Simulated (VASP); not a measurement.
# Al2Os (I4/mmm) in VASP: further runs

Runs on Al2Os. Level: r2SCAN. Tasks: single point.

Everything below comes from runs of VASP 6.6.1. Logs are shortened: lines on timing, memory, paths and dates and some standing lists are left out, and cuts for length are marked.

### Step 1. Starting point

Symmetry: I4/mmm, No. 139, tetragonal system. The conventional cell has a = 3.157 Å, b = 3.157 Å, c = 8.309 Å, α = 90.00°, β = 90.00°, γ = 90.00°. Al (site symmetry 4mm) is surrounded by 5 Os at 2.60 to 2.81 Å and 5 Al at 2.68 Å. Os (site symmetry 4/mmm) has 10 Al at 2.60 to 2.81 Å as nearest neighbours.

The cell comes from a database or a generator and needn't be the stable form of this composition.

### Step 2. Single point, r2SCAN

Contents of POSCAR:

```
Al2Os
1.0
   -1.5784451800      1.5784451800      4.1545370873
    1.5784451800     -1.5784451800      4.1545370873
    1.5784451800      1.5784451800     -4.1545370873
Al Os
2 1
Direct
    0.3387026366      0.3387026366      0.0000000000
    0.6612973634      0.6612973634      0.0000000000
    0.0000000000      0.0000000000      0.0000000000
```

Contents of INCAR.step1:

```
ALGO = Normal
EDIFF = 1E-4
ENCUT = 520
GGA = PE
ISMEAR = 0
LASPH = True
LCHARG = False
LREAL = False
LWAVE = True
NBANDS = 14
NELM = 100
PREC = Accurate
SIGMA = 0.02
```

Contents of INCAR.step2:

```
ALGO = Normal
EDIFF = 1E-7
ENCUT = 520
ISIF = 2
ISMEAR = 0
ISTART = 1
LASPH = True
LCHARG = True
LELF = True
LMIXTAU = True
LREAL = False
LVHAR = True
LWAVE = False
METAGGA = R2SCAN
NBANDS = 14
NELM = 100
PREC = Accurate
SIGMA = 0.02
```

Contents of KPOINTS:

```
k-points
0
Gamma
  16 16 16
```

Potentials or basis: VASP PAW PBE potentials, release 64 (Al, Os).

Started as:

```sh
$ cat potpaw_PBE.64/Al/POTCAR potpaw_PBE.64/Os/POTCAR > POTCAR
$ cp INCAR.step1 INCAR
$ mpirun -np 1 vasp_std > vasp.out
$ cp INCAR.step2 INCAR
$ mpirun -np 1 vasp_std > vasp.out
```

OUTCAR:

```text
EDIFF = 1E-7
   ENCUT = 520
   ISIF = 2
   ISMEAR = 0
   ISTART = 1
   LASPH = True
   LREAL = False
   METAGGA = R2SCAN
   NELM = 100
   PREC = Accurate

 ion  position               nearest neighbor table
   1  0.339  0.339  0.000-   3 2.60   3 2.60   3 2.60   3 2.60   2 2.68   2 2.68   2 2.68   2 2.68
                             2 2.68   3 2.81
   2  0.661  0.661  0.000-   3 2.60   3 2.60   3 2.60   3 2.60   1 2.68   1 2.68   1 2.68   1 2.68
                             1 2.68   3 2.81
   3  0.000  0.000  0.000-   2 2.60   2 2.60   1 2.60   1 2.60   2 2.60   2 2.60   1 2.60   1 2.60
                             1 2.81   2 2.81

  LATTYP: Found a body centered tetragonal cell.
 ALAT       =     3.1568903600
 C/A-ratio  =     2.6320439506

  Lattice vectors:

 A1 = (  -1.5784451800,   1.5784451800,   4.1545370873)
 A2 = (   1.5784451800,  -1.5784451800,   4.1545370873)
 A3 = (   1.5784451800,   1.5784451800,  -4.1545370873)

Analysis of symmetry for initial positions (statically):
=====================================================================
 Subroutine PRICEL returns:
 Original cell was already a primitive cell.

 Routine SETGRP: Setting up the symmetry group for a
 body centered tetragonal supercell.

 Subroutine GETGRP returns: Found 16 space group operations
 (whereof 16 operations were pure point group operations)
 out of a pool of 16 trial point group operations.

The static configuration has the point symmetry D_4h.

Analysis of symmetry for dynamics (positions and initial velocities):
=====================================================================
 Subroutine PRICEL returns:
 Original cell was already a primitive cell.

 Routine SETGRP: Setting up the symmetry group for a
 body centered tetragonal supercell.

 Subroutine GETGRP returns: Found 16 space group operations
 (whereof 16 operations were pure point group operations)
 out of a pool of 16 trial point group operations.

The dynamic configuration has the point symmetry D_4h.

 Subroutine INISYM returns: Found 16 space group operations
 (whereof 16 operations are pure point group operations),
 and found     1 'primitive' translations

----------------------------------------------------------------------------------------

                                     Primitive cell

  volume of cell :      41.4039

  direct lattice vectors                    reciprocal lattice vectors
    -1.578445180  1.578445180  4.154537087     0.000000000  0.316767415  0.120350352
     1.578445180 -1.578445180  4.154537087     0.316767415  0.000000000  0.120350352
[... 96 lines left out ...]
   TEBEG  =    0.0;   TEEND  =   0.0 temperature during run
   PSTRESS=    0.0 pullay stress
   NELECT =      14.0000    total number of electrons
   NUPDOWN=      -1.0000    fix difference up-down
   EMIN   =  10.00;   EMAX   =-10.00  energy-range for DOS
   EFERMI =   0.00;   METHOD = LEGACY
   ISMEAR =     0;   SIGMA  =   0.02  broadening in eV -4-tet -1-fermi 0-gaus
   EFERMI_NEDOS =   21; number of points for ismear=-14 and -15
   IALGO  =     38    algorithm
   IMIX   =      4    mixing-type and parameters
     AMIX     =   0.40;   BMIX     =  1.00
     AMIX_MAG =   1.60;   BMIX_MAG =  1.00
  volume/ion in A,a.u.               =      13.80        93.14
  Fermi-wavevector in a.u.,A,eV,Ry     =   1.140522  2.155274 17.698325  1.300790
  Thomas-Fermi vector in A             =   2.277224
   LORBIT       =      0    0 simple, 1 ext, 2 COOP (PROOUT), +10 PAW based schemes
   METAGGA = R2SCAN    functional components
   LHFCALC =     F    Hartree Fock is set to
   AEXX    =    0.0000 exact exchange contribution
   IVDW    =     0    specifies the selected vdW correction
   LEPSILON=     F    determine dielectric tensor
   LRPA    =     F    only Hartree local field effects (RPA)
 non-spin polarized calculation
 Gauss-broadening in eV      SIGMA  =   0.02
  energy-cutoff  :      520.00
  volume of cell :       41.40
 maximum number of plane-waves:      1148
   NGX = 17   NGY = 17   NGZ = 17

 number of electron      14.0000000 magnetization

 Free energy of the ion-electron system (eV)
  ---------------------------------------------------
  ext. energy  EPLUGINS =         0.00000000
  ---------------------------------------------------
  free energy    TOTEN  =       -68.45539606 eV

  energy without entropy =      -68.45539606  energy(sigma->0) =      -68.45539606

 E-fermi :   9.3195     XC(G=0): -12.8887

 val. band max:        9.2114404237   @ k =  -0.2500   0.2500   0.0000
 cond. band min:       9.7074508628   @ k =   0.5000   0.5000   0.1875
 fundamental gap:      0.4960104391
 Fermi energy:         9.3195113327

 k-point     1 :       0.0000    0.0000    0.0000
  band No.  band energies     occupation
      1      -2.9000      2.00000
      2       3.1858      2.00000
      3       5.1074      2.00000
      4       7.0799      2.00000
      5       7.0799      2.00000
      6       7.2977      2.00000
      7       8.3928      2.00000
      8      12.5872      0.00000
      9      13.8735      0.00000
     10      15.2719      0.00000
     11      15.2719      0.00000
     12      16.3088      0.00000
     13      16.3088      0.00000
     14      17.3952      0.00000
[... 377 lines left out ...]
      1      -2.7586      2.00000
      2       3.3097      2.00000
      3       5.1691      2.00000
      4       6.5052      2.00000
      5       6.8615      2.00000
      6       7.9495      2.00000
      7       8.1671      2.00000
      8      12.5532      0.00000
      9      13.6933      0.00000
     10      14.9637      0.00000
     11      15.1886      0.00000
     12      15.4188      0.00000
     13      16.8845      0.00000
     14      18.4952      0.00000

 [... further k-points ...]
[... 5 lines left out ...]
  --------------------------------------------------------------------------------------
  -------------------------------------------------------------------------------------
  Total       -0.0674764     -0.0674764     -0.0787357      0.0000000      0.0000000     -0.0000000
  in kB       -2.6110856     -2.6110856     -3.0467783      0.0000000      0.0000000     -0.0000000
  external PRESSURE =      -2.7563165 kB  Pullay stress =       0.0000000 kB

 VOLUME and BASIS-vectors are now :
 -----------------------------------------------------------------------------
  energy-cutoff  :      520.00
  volume of cell :       41.40
      direct lattice vectors                 reciprocal lattice vectors
    -1.578445180  1.578445180  4.154537087     0.000000000  0.316767415  0.120350352
     1.578445180 -1.578445180  4.154537087     0.316767415  0.000000000  0.120350352
     1.578445180  1.578445180 -4.154537087     0.316767415  0.316767415  0.000000000

 POSITION                                       TOTAL-FORCE (eV/Angst)
 -----------------------------------------------------------------------------------
      0.00000      0.00000      2.81431         0.000000      0.000000     -0.006791
      0.00000      0.00000      5.49477        -0.000000     -0.000000      0.006791
      0.00000      0.00000      0.00000         0.000000      0.000000      0.000000
 -----------------------------------------------------------------------------------
    total drift:                               -0.000000      0.000000     -0.000000

  FREE ENERGIE OF THE ION-ELECTRON SYSTEM (eV)
  ---------------------------------------------------
  free  energy   TOTEN  =       -68.4553960558 eV

  energy  without entropy=      -68.4553960558  energy(sigma->0) =      -68.45539606
```

It took 13 min on 1 thread of Intel Xeon Platinum 8488C (Sapphire Rapids), shared host; peak memory 0.38 GiB.

Results:

| Quantity | Value |
| --- | --- |
| Free energy | -68.4554 eV |
| Pressure | -0.3 GPa |
| Largest force | 0.007 eV/Å |
| Band gap on the k mesh | 0.50 eV, indirect (least direct gap 1.45 eV) |

Forces on the atoms (eV/Å):
```
Al   0.000  0.000 -0.007
Al   0.000  0.000  0.007
Os   0.000  0.000  0.000
```

Caveat: the PAW data sets were made with another functional, which shifts forces and pressure a little; spin-orbit coupling is left out, which moves the levels of the heavy elements. r2SCAN opens gaps a little over a GGA but as a rule still falls short of measured ones.

### Step 3. Single point, r2SCAN

Contents of POSCAR:

```
Al2Os
1.0
   -1.5776634096      1.5776634096      4.1512701384
    1.5776634096     -1.5776634096      4.1512701384
    1.5776634096      1.5776634096     -4.1512701384
Al Os
2 1
Direct
    0.3386681400      0.3386681400      0.0000000000
    0.6613318600      0.6613318600      0.0000000000
    0.0000000000      0.0000000000      0.0000000000
```

Contents of INCAR.step1:

```
ALGO     = Normal         # electronic algorithm
EDIFF    = 1E-4           # SCF threshold, eV
ENCUT    = 520            # plane-wave cutoff, eV
GGA      = PE             # functional
ISMEAR   = 0              # smearing method
LASPH    = True           # aspherical terms in the spheres
LCHARG   = False          # write CHGCAR
LREAL    = False          # projectors in reciprocal space
LWAVE    = True           # write WAVECAR
NBANDS   = 14             # bands
NELM     = 100            # most SCF steps
PREC     = Accurate       # precision mode
SIGMA    = 0.1            # smearing width, eV
```

Contents of INCAR.step2:

```
ALGO     = Normal         # electronic algorithm
EDIFF    = 1E-6           # SCF threshold, eV
ENCUT    = 520            # plane-wave cutoff, eV
ISIF     = 2              # what is computed and relaxed
ISMEAR   = 0              # smearing method
ISTART   = 1            
LASPH    = True           # aspherical terms in the spheres
LCHARG   = False          # write CHGCAR
LMIXTAU  = True         
LREAL    = False          # projectors in reciprocal space
LWAVE    = False          # write WAVECAR
METAGGA  = R2SCAN         # meta-GGA
NBANDS   = 14             # bands
NELM     = 100            # most SCF steps
PREC     = Accurate       # precision mode
SIGMA    = 0.1            # smearing width, eV
```

Contents of KPOINTS:

```
k-points
0
Gamma
  8 8 8
```

Potentials or basis: VASP PAW PBE potentials, release 64 (Al, Os).

Started as:

```sh
$ cat potpaw_PBE.64/Al/POTCAR potpaw_PBE.64/Os/POTCAR > POTCAR
$ cp INCAR.step1 INCAR
$ mpirun -np 1 vasp_std > vasp.out
$ cp INCAR.step2 INCAR
$ mpirun -np 1 vasp_std > vasp.out
```

OUTCAR:

```text
EDIFF = 1E-6
   ENCUT = 520
   ISIF = 2
   ISMEAR = 0
   ISTART = 1
   LASPH = True
   LREAL = False
   METAGGA = R2SCAN
   NELM = 100
   PREC = Accurate

 ion  position               nearest neighbor table
   1  0.339  0.339  0.000-   3 2.60   3 2.60   3 2.60   3 2.60   2 2.67   2 2.67   2 2.67   2 2.67
                             2 2.68   3 2.81
   2  0.661  0.661  0.000-   3 2.60   3 2.60   3 2.60   3 2.60   1 2.67   1 2.67   1 2.67   1 2.67
                             1 2.68   3 2.81
   3  0.000  0.000  0.000-   2 2.60   2 2.60   2 2.60   1 2.60   2 2.60   1 2.60   1 2.60   1 2.60
                             1 2.81   2 2.81

  LATTYP: Found a body centered tetragonal cell.
 ALAT       =     3.1553268192
 C/A-ratio  =     2.6312774405

  Lattice vectors:

 A1 = (  -1.5776634096,   1.5776634096,   4.1512701384)
 A2 = (   1.5776634096,  -1.5776634096,   4.1512701384)
 A3 = (   1.5776634096,   1.5776634096,  -4.1512701384)

Analysis of symmetry for initial positions (statically):
=====================================================================
 Subroutine PRICEL returns:
 Original cell was already a primitive cell.

 Routine SETGRP: Setting up the symmetry group for a
 body centered tetragonal supercell.

 Subroutine GETGRP returns: Found 16 space group operations
 (whereof 16 operations were pure point group operations)
 out of a pool of 16 trial point group operations.

The static configuration has the point symmetry D_4h.

Analysis of symmetry for dynamics (positions and initial velocities):
=====================================================================
 Subroutine PRICEL returns:
 Original cell was already a primitive cell.

 Routine SETGRP: Setting up the symmetry group for a
 body centered tetragonal supercell.

 Subroutine GETGRP returns: Found 16 space group operations
 (whereof 16 operations were pure point group operations)
 out of a pool of 16 trial point group operations.

The dynamic configuration has the point symmetry D_4h.

 Subroutine INISYM returns: Found 16 space group operations
[... 125 lines left out ...]
   LHFCALC =     F    Hartree Fock is set to
   AEXX    =    0.0000 exact exchange contribution
   IVDW    =     0    specifies the selected vdW correction
   LEPSILON=     F    determine dielectric tensor
   LRPA    =     F    only Hartree local field effects (RPA)
 non-spin polarized calculation
 Gauss-broadening in eV      SIGMA  =   0.10
  energy-cutoff  :      520.00
  volume of cell :       41.33
 maximum number of plane-waves:      1148
   NGX = 17   NGY = 17   NGZ = 17

 number of electron      14.0000000 magnetization

 Free energy of the ion-electron system (eV)
  ---------------------------------------------------
  ext. energy  EPLUGINS =         0.00000000
  ---------------------------------------------------
  free energy    TOTEN  =       -68.45489303 eV

  energy without entropy =      -68.45489300  energy(sigma->0) =      -68.45489301

 E-fermi :   9.5527     XC(G=0): -12.8974

 val. band max:        9.2334394557   @ k =  -0.2500   0.2500   0.0000
 cond. band min:       9.8762616167   @ k =   0.5000   0.5000   0.1250
 fundamental gap:      0.6428221610
 Fermi energy:         9.5526861047

 k-point     1 :       0.0000    0.0000    0.0000
  band No.  band energies     occupation
      1      -2.8917      2.00000
      2       3.1977      2.00000
      3       5.1187      2.00000
      4       7.0960      2.00000
      5       7.0960      2.00000
      6       7.3224      2.00000
      7       8.4117      2.00000
      8      12.6206      0.00000
      9      13.8906      0.00000
     10      15.2992      0.00000
     11      15.2992      0.00000
     12      16.3411      0.00000
     13      16.3411      0.00000
     14      17.4305      0.00000
[... 377 lines left out ...]
      1       2.1706      2.00000
      2       2.1911      2.00000
      3       4.5246      2.00000
      4       4.9607      2.00000
      5       6.4588      2.00000
      6       6.9825      2.00000
      7       8.7096      2.00000
      8      10.5062      0.00000
      9      12.2680      0.00000
     10      12.9999      0.00000
     11      13.7664      0.00000
     12      17.5748      0.00000
     13      17.7304      0.00000
     14      18.7151      0.00000

 [... further k-points ...]
[... 5 lines left out ...]
  --------------------------------------------------------------------------------------
  -------------------------------------------------------------------------------------
  Total        0.0177194      0.0177194      0.0392161      0.0000000      0.0000000      0.0000000
  in kB        0.6868925      0.6868925      1.5202156      0.0000000      0.0000000      0.0000000
  external PRESSURE =       0.9646669 kB  Pullay stress =       0.0000000 kB

 VOLUME and BASIS-vectors are now :
 -----------------------------------------------------------------------------
  energy-cutoff  :      520.00
  volume of cell :       41.33
      direct lattice vectors                 reciprocal lattice vectors
    -1.577663410  1.577663410  4.151270138     0.000000000  0.316924381  0.120445065
     1.577663410 -1.577663410  4.151270138     0.316924381  0.000000000  0.120445065
     1.577663410  1.577663410 -4.151270138     0.316924381  0.316924381  0.000000000

 POSITION                                       TOTAL-FORCE (eV/Angst)
 -----------------------------------------------------------------------------------
      0.00000      0.00000      2.81181         0.000000      0.000000     -0.011851
      0.00000      0.00000      5.49073        -0.000000     -0.000000      0.011851
      0.00000      0.00000      0.00000         0.000000      0.000000     -0.000000
 -----------------------------------------------------------------------------------
    total drift:                                0.000000      0.000000     -0.000000

  FREE ENERGIE OF THE ION-ELECTRON SYSTEM (eV)
  ---------------------------------------------------
  free  energy   TOTEN  =       -68.4548930298 eV

  energy  without entropy=      -68.4548929963  energy(sigma->0) =      -68.45489301
```

OUTCAR.step1:

```text
EDIFF = 1E-4
   ENCUT = 520
   GGA = PE
   ISMEAR = 0
[... 638 lines left out ...]
      0.00000      0.00000      2.81181         0.000000      0.000000     -0.113967
      0.00000      0.00000      5.49073        -0.000000     -0.000000      0.113967
      0.00000      0.00000      0.00000         0.000000      0.000000     -0.000000
 -----------------------------------------------------------------------------------
    total drift:                                0.000000      0.000000     -0.000000

  FREE ENERGIE OF THE ION-ELECTRON SYSTEM (eV)
  ---------------------------------------------------
  free  energy   TOTEN  =       -20.3954814744 eV

  energy  without entropy=      -20.3954771637  energy(sigma->0) =      -20.39547932
```

OSZICAR.step1:

```text
N       E                     dE             d eps       ncg     rms          rms(c)
DAV:   1     0.418327724572E+02    0.41833E+02   -0.59102E+03  1708   0.869E+02
DAV:   2    -0.182439823091E+02   -0.60077E+02   -0.50893E+02  1778   0.201E+02
DAV:   3    -0.213582972970E+02   -0.31143E+01   -0.30327E+01  2246   0.374E+01
DAV:   4    -0.213997392451E+02   -0.41442E-01   -0.41431E-01  1792   0.515E+00
DAV:   5    -0.214004959085E+02   -0.75666E-03   -0.75663E-03  2216   0.701E-01    0.147E+01
DAV:   6    -0.205723601693E+02    0.82814E+00   -0.33112E+00  2390   0.141E+01    0.329E+00
DAV:   7    -0.204419372062E+02    0.13042E+00   -0.36236E-01  1950   0.480E+00    0.315E+00
DAV:   8    -0.203960167959E+02    0.45920E-01   -0.40697E-02  2024   0.143E+00    0.355E-01
DAV:   9    -0.203956023183E+02    0.41448E-03   -0.37097E-03  2024   0.493E-01    0.126E-01
DAV:  10    -0.203954793504E+02    0.12297E-03   -0.46447E-04  1988   0.156E-01    0.506E-02
DAV:  11    -0.203954814744E+02   -0.21241E-05   -0.27373E-05   922   0.365E-02
   1 F= -.20395481E+02 E0= -.20395479E+02  d E =-.431076E-05
```

Run time: 2.4 min. Hardware: 1 thread of Intel Xeon Platinum 8488C (Sapphire Rapids), shared host; peak memory 0.23 GiB.

What came out:

| Quantity | Value |
| --- | --- |
| Free energy | -68.4549 eV |
| Pressure | 0.1 GPa |
| Largest force | 0.012 eV/Å |
| Band gap on the k mesh | 0.64 eV, indirect (least direct gap 1.60 eV) |

Forces on the atoms (eV/Å):
```
Al   0.000  0.000 -0.012
Al   0.000  0.000  0.012
Os   0.000  0.000  0.000
```

Stress tensor (GPa, compression positive):
```
0.07 0.00 0.00
0.00 0.07 0.00
0.00 0.00 0.15
```

Caveat: the PAW data sets were made with another functional, which shifts forces and pressure a little; spin-orbit coupling is left out, which moves the levels of the heavy elements. A k mesh can miss the band edges.
